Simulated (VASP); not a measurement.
# Mo2WSe6 in VASP: further runs

The runs below take Mo2WSe6 through single point, with PBEsol, LDA.

All numbers are computed with VASP 6.6.1; they aren't measurements. Logs are shortened: lines on timing, memory, paths and dates and some standing lists are left out, and cuts for length are marked.

### 1 The cell of the first run

The cell holds a slab with vacuum, 9 atoms: a = 3.326 Å, b = 3.326 Å, c = 30.681 Å, α = 90.00°, β = 90.00°, γ = 120.00°.

### 2 Single point, PBEsol

File INCAR:

```
SYSTEM = Mo2WSe6
ALGO     = Normal         ! electronic algorithm
EDIFF    = 1E-6           ! SCF threshold, eV
ENCUT    = 520            ! plane-wave cutoff, eV
GGA      = PS             ! functional
ISIF     = 2              ! what is computed and relaxed
ISMEAR   = -1             ! smearing method
LASPH    = .TRUE.         ! aspherical terms in the spheres
LCHARG   = .FALSE.        ! write CHGCAR
LREAL    = .FALSE.        ! projectors in reciprocal space
LWAVE    = .FALSE.        ! write WAVECAR
NBANDS   = 49             ! bands
NELM     = 60             ! most SCF steps
PREC     = Accurate       ! precision mode
SIGMA    = 0.05           ! smearing width, eV
```

File KPOINTS:

```
k-points
0
G
  9 9 1
  0 0 0
```

File POSCAR:

```
Mo2WSe6
1.0
    3.3259023269      0.0000000000      0.0000000000
   -1.6629511635      2.8803159056      0.0000000000
    0.0000000000      0.0000000000     30.6813670000
W Mo Se
1 2 6
Direct
    0.0000000000      0.0000000000      0.5783430000
    0.3333333333      0.6666666667      0.3469990000
    0.0000000000      0.0000000000      0.1156290000
    0.0000000000      0.0000000000      0.2924800000
    0.3333333333      0.6666666667      0.6330920000
    0.3333333333      0.6666666667      0.1701350000
    0.3333333333      0.6666666667      0.5235670000
    0.3333333333      0.6666666667      0.0611490000
    0.0000000000      0.0000000000      0.4014470000
```

Potentials or basis: VASP PAW PBE potentials, release 64 (W_sv, Mo_sv, Se).

Launch:

```bash
> cat potpaw_PBE.64/W_sv/POTCAR potpaw_PBE.64/Mo_sv/POTCAR potpaw_PBE.64/Se/POTCAR > POTCAR
> mpirun -np 1 vasp_std > vasp.out
```

OUTCAR:

```text
SYSTEM = Mo2WSe6
   EDIFF = 1E-6
   ENCUT = 520
   GGA = PS
   ISIF = 2
   ISMEAR = -1
   LASPH = .TRUE.
   LREAL = .FALSE.
   NELM = 60
   PREC = Accurate

 ion  position               nearest neighbor table
   1  0.000  0.000  0.578-   5 2.55   5 2.55   5 2.55   7 2.55   7 2.55   7 2.55
   2  0.333  0.667  0.347-   9 2.55   9 2.55   9 2.55   4 2.55   4 2.55   4 2.55
   3  0.000  0.000  0.116-   8 2.55   8 2.55   8 2.55   6 2.55   6 2.55   6 2.55
   4  0.000  0.000  0.292-   2 2.55   2 2.55   2 2.55
   5  0.333  0.667  0.633-   1 2.55   1 2.55   1 2.55
   6  0.333  0.667  0.170-   3 2.55   3 2.55   3 2.55
   7  0.333  0.667  0.524-   1 2.55   1 2.55   1 2.55
   8  0.333  0.667  0.061-   3 2.55   3 2.55   3 2.55
   9  0.000  0.000  0.401-   2 2.55   2 2.55   2 2.55

  LATTYP: Found a hexagonal cell.
 ALAT       =     3.3259023269
 C/A-ratio  =     9.2249753554

  Lattice vectors:

 A1 = (   3.3259023269,   0.0000000000,   0.0000000000)
 A2 = (  -1.6629511635,   2.8803159056,   0.0000000000)
 A3 = (   0.0000000000,   0.0000000000,  30.6813670000)

Analysis of symmetry for initial positions (statically):
=====================================================================
 Subroutine PRICEL returns:
 Original cell was already a primitive cell.

 Routine SETGRP: Setting up the symmetry group for a
 hexagonal supercell.

 Subroutine GETGRP returns: Found  6 space group operations
 (whereof  6 operations were pure point group operations)
 out of a pool of 24 trial point group operations.

The static configuration has the point symmetry C_3v.

Analysis of symmetry for dynamics (positions and initial velocities):
=====================================================================
 Subroutine PRICEL returns:
 Original cell was already a primitive cell.

 Routine SETGRP: Setting up the symmetry group for a
 hexagonal supercell.

 Subroutine GETGRP returns: Found  6 space group operations
 (whereof  6 operations were pure point group operations)
 out of a pool of 24 trial point group operations.

The dynamic configuration has the point symmetry C_3v.

 Subroutine INISYM returns: Found  6 space group operations
 (whereof  6 operations are pure point group operations),
 and found     1 'primitive' translations

----------------------------------------------------------------------------------------

                                     Primitive cell

  volume of cell :     293.9167

  direct lattice vectors                    reciprocal lattice vectors
     3.325902327  0.000000000  0.000000000     0.300670285  0.173592070  0.000000000
    -1.662951164  2.880315906  0.000000000     0.000000000  0.347184140  0.000000000
     0.000000000  0.000000000 30.681367000     0.000000000  0.000000000  0.032593072

  length of vectors
     3.325902327  3.325902327 30.681367000     0.347184140  0.347184140  0.032593072

  position of ions in fractional coordinates (direct lattice)
     0.000000000  0.000000000  0.578343000
     0.333333333  0.666666667  0.346999000
     0.000000000  0.000000000  0.115629000
     0.000000000  0.000000000  0.292480000
     0.333333333  0.666666667  0.633092000
     0.333333333  0.666666667  0.170135000
     0.333333333  0.666666667  0.523567000
     0.333333333  0.666666667  0.061149000
     0.000000000  0.000000000  0.401447000

  ion indices of the primitive-cell ions
   primitive index   ion index
                 1           1
                 2           2
                 3           3
                 4           4
                 5           5
                 6           6
                 7           7
                 8           8
                 9           9

----------------------------------------------------------------------------------------

 KPOINTS: k-points

Automatic generation of k-mesh.
 Grid dimensions read from file:
 generate k-points for:    9    9    1

 Generating k-lattice:

  Cartesian coordinates                     Fractional coordinates (reciprocal lattice)
     0.033407809  0.019288008  0.000000000     0.111111111 -0.000000000  0.000000000
     0.000000000  0.038576016  0.000000000     0.000000000  0.111111111  0.000000000
     0.000000000  0.000000000  0.032593072     0.000000000  0.000000000  1.000000000

  Length of vectors
     0.038576016  0.038576016  0.032593072

  Shift w.r.t. Gamma in fractional coordinates (k-lattice)
     0.000000000  0.000000000  0.000000000

 Subroutine IBZKPT returns following result:
 ===========================================

 Found     12 irreducible k-points:

 Following reciprocal coordinates:
            Coordinates               Weight
  0.000000  0.000000  0.000000      1.000000
  0.111111 -0.000000  0.000000      6.000000
  0.222222 -0.000000  0.000000      6.000000
  0.333333 -0.000000  0.000000      6.000000
  0.444444 -0.000000  0.000000      6.000000
  0.111111  0.111111  0.000000      6.000000
  0.222222  0.111111  0.000000     12.000000
  0.333333  0.111111  0.000000     12.000000
  0.444444  0.111111  0.000000      6.000000
  0.222222  0.222222  0.000000      6.000000
  0.333333  0.222222  0.000000     12.000000
  0.333333  0.333333  0.000000      2.000000
   k-points           NKPTS =     12   k-points in BZ     NKDIM =     12   number of bands    NBANDS=     49
   number of dos      NEDOS =    301   number of ions     NIONS =      9
   total plane-waves  NPLWV = 188160
   dimension x,y,z NGX =    28 NGY =   28 NGZ =  240
   dimension x,y,z NGXF=    56 NGYF=   56 NGZF=  480
   ions per type =               1   2   6
   NGX,Y,Z   is equivalent  to a cutoff of  14.00, 14.00, 13.00 a.u.
   NGXF,Y,Z  is equivalent  to a cutoff of  27.99, 27.99, 26.01 a.u.
 SYSTEM =  Mo2WSe6
   PREC   = accura    normal or accurate (medium, high low for compatibility)
   ISTART =      0    job   : 0-new  1-cont  2-samecut
   ICHARG =      2    charge: 1-file 2-atom 10-const
   ISPIN  =      1    spin polarized calculation?
   LNONCOLLINEAR =      F non collinear calculations
   LSORBIT =      F    spin-orbit coupling
   LASPH  =      T    aspherical Exc in radial PAW
   ENCUT  =  520.0 eV  38.22 Ry    6.18 a.u.   6.18  6.18 57.05*2*pi/ulx,y,z
   NELM   =     60;   NELMIN=  2; NELMDL= -5     # of ELM steps
   EDIFF  = 0.1E-05   stopping-criterion for ELM
   LREAL  =      F    real-space projection
   EDIFFG = 0.1E-04   stopping-criterion for IOM
   NSW    =      0    number of steps for IOM
   IBRION =     -1    ionic relax: 0-MD 1-quasi-New 2-CG
   NFREE  =      0    steps in history (QN), initial steepest desc. (CG)
   ISIF   =      2    stress and relaxation
   ISYM   =      2    0-nonsym 1-usesym 2-fastsym
   POTIM  = 0.5000    time-step for ionic-motion
   TEBEG  =    0.0;   TEEND  =   0.0 temperature during run
   PSTRESS=    0.0 pullay stress
   NELECT =      78.0000    total number of electrons
   NUPDOWN=      -1.0000    fix difference up-down
   EMIN   =  10.00;   EMAX   =-10.00  energy-range for DOS
   EFERMI =   0.00;   METHOD = LEGACY
   ISMEAR =    -1;   SIGMA  =   0.05  broadening in eV -4-tet -1-fermi 0-gaus
   EFERMI_NEDOS =   21; number of points for ismear=-14 and -15
   IALGO  =     38    algorithm
   IMIX   =      4    mixing-type and parameters
     AMIX     =   0.40;   BMIX     =  1.00
     AMIX_MAG =   1.60;   BMIX_MAG =  1.00
  volume/ion in A,a.u.               =      32.66       220.38
  Fermi-wavevector in a.u.,A,eV,Ry     =   1.052038  1.988064 15.058721  1.106785
  Thomas-Fermi vector in A             =   2.187105
   LORBIT       =      0    0 simple, 1 ext, 2 COOP (PROOUT), +10 PAW based schemes
   GGA     = PS    functional components
   LHFCALC =     F    Hartree Fock is set to
   AEXX    =    0.0000 exact exchange contribution
   IVDW    =     0    specifies the selected vdW correction
   LEPSILON=     F    determine dielectric tensor
   LRPA    =     F    only Hartree local field effects (RPA)
 non-spin polarized calculation
  energy-cutoff  :      520.00
  volume of cell :      293.92
 maximum number of plane-waves:      7952
 NGX is ok and might be reduce to    28
   NGX = 13   NGY = 13   NGZ =115

 number of electron      78.0000001 magnetization

 Free energy of the ion-electron system (eV)
  ---------------------------------------------------
  ext. energy  EPLUGINS =         0.00000000
  ---------------------------------------------------
  free energy    TOTEN  =       -66.36821410 eV

  energy without entropy =      -66.36821342  energy(sigma->0) =      -66.36821376

 E-fermi :   2.3476     XC(G=0):  -7.2677

 val. band max:        1.7653694093   @ k =   0.3333   0.3333   0.0000
 cond. band min:       2.9936142691   @ k =   0.3333   0.3333   0.0000
 fundamental gap:      1.2282448598
 Fermi energy:         2.3476247611

 k-point     1 :       0.0000    0.0000    0.0000
  band No.  band energies     occupation
      1     -72.2770      2.00000
      2     -59.1964      2.00000
      3     -59.1944      2.00000
      4     -36.4938      2.00000
      5     -36.3891      2.00000
      6     -36.3891      2.00000
[... 41 lines left out ...]
     48       4.6535      0.00000
     49       4.6592      0.00000

 k-point     2 :       0.1111   -0.0000    0.0000
  band No.  band energies     occupation
      1     -72.2759      2.00000
      2     -59.1939      2.00000
      3     -59.1919      2.00000
      4     -36.4892      2.00000
      5     -36.4134      2.00000
      6     -36.3948      2.00000
[... 41 lines left out ...]
     48       4.5904      0.00000
     49       4.6120      0.00000

 k-point     3 :       0.2222   -0.0000    0.0000
  band No.  band energies     occupation
      1     -72.2733      2.00000
      2     -59.1877      2.00000
      3     -59.1857      2.00000
      4     -36.4776      2.00000
      5     -36.4746      2.00000
      6     -36.4093      2.00000
[... 457 lines left out ...]
     48       4.7855      0.00000
     49       5.5032      0.00000

 k-point    12 :       0.3333    0.3333    0.0000
  band No.  band energies     occupation
      1     -72.2672      2.00000
      2     -59.1728      2.00000
      3     -59.1708      2.00000
      4     -36.5427      2.00000
      5     -36.5215      2.00000
      6     -36.4496      2.00000
[... 41 lines left out ...]
     48       5.1785      0.00000
     49       5.8276      0.00000

------------------------ aborting loop because EDIFF is reached ----------------------------------------

  FORCE on cell =-STRESS in cart. coord.  units (eV):
  Direction    XX          YY          ZZ          XY          YZ          ZX
  --------------------------------------------------------------------------------------
  -------------------------------------------------------------------------------------
  Total       -5.6311218     -5.6311218     -4.6186072      0.0000000      0.0000000     -0.0000000
  in kB      -30.6959576    -30.6959576    -25.1766125      0.0000000      0.0000000     -0.0000000
  external PRESSURE =     -28.8561759 kB  Pullay stress =       0.0000000 kB

 VOLUME and BASIS-vectors are now :
 -----------------------------------------------------------------------------
  energy-cutoff  :      520.00
  volume of cell :      293.92
      direct lattice vectors                 reciprocal lattice vectors
     3.325902327  0.000000000  0.000000000     0.300670285  0.173592070  0.000000000
    -1.662951164  2.880315906  0.000000000     0.000000000  0.347184140  0.000000000
     0.000000000  0.000000000 30.681367000     0.000000000  0.000000000  0.032593072

 POSITION                                       TOTAL-FORCE (eV/Angst)
 -----------------------------------------------------------------------------------
      0.00000      0.00000     17.74435        -0.000000      0.000000     -0.003180
     -0.00000      1.92021     10.64640         0.000000     -0.000000     -0.027485
      0.00000      0.00000      3.54766        -0.000000      0.000000      0.001796
      0.00000      0.00000      8.97369        -0.000000      0.000000      0.396364
     -0.00000      1.92021     19.42413        -0.000000     -0.000000     -0.423017
     -0.00000      1.92021      5.21997        -0.000000     -0.000000     -0.391214
     -0.00000      1.92021     16.06375        -0.000000      0.000000      0.386176
     -0.00000      1.92021      1.87613        -0.000000      0.000000      0.430754
      0.00000      0.00000     12.31694        -0.000000     -0.000000     -0.370194
 -----------------------------------------------------------------------------------
    total drift:                                0.000001     -0.000000     -0.000045

  FREE ENERGIE OF THE ION-ELECTRON SYSTEM (eV)
  ---------------------------------------------------
  free  energy   TOTEN  =       -66.3682141008 eV

  energy  without entropy=      -66.3682134205  energy(sigma->0) =      -66.36821376
```

Wall time 7.9 min (1 thread of Intel Xeon 6975P-C, shared host); peak memory 0.53 GiB.

What came out:

| Property | Result |
| --- | --- |
| Free energy | -66.3682 eV |
| Largest force | 0.431 eV/Å |
| Band gap on the k mesh | 1.23 eV, direct |

Forces in eV/Å, atoms in the order of the input:
```
W    0.000  0.000 -0.003
Mo   0.000  0.000 -0.027
Mo   0.000  0.000  0.002
Se   0.000  0.000  0.396
Se   0.000  0.000 -0.423
Se   0.000  0.000 -0.391
Se   0.000  0.000  0.386
Se   0.000  0.000  0.431
Se   0.000  0.000 -0.370
```

Caveat: the PAW data sets were made with another functional, which shifts forces and pressure a little; spin-orbit coupling is left out, which moves the levels of the heavy elements.

[end of part 1 of 2]
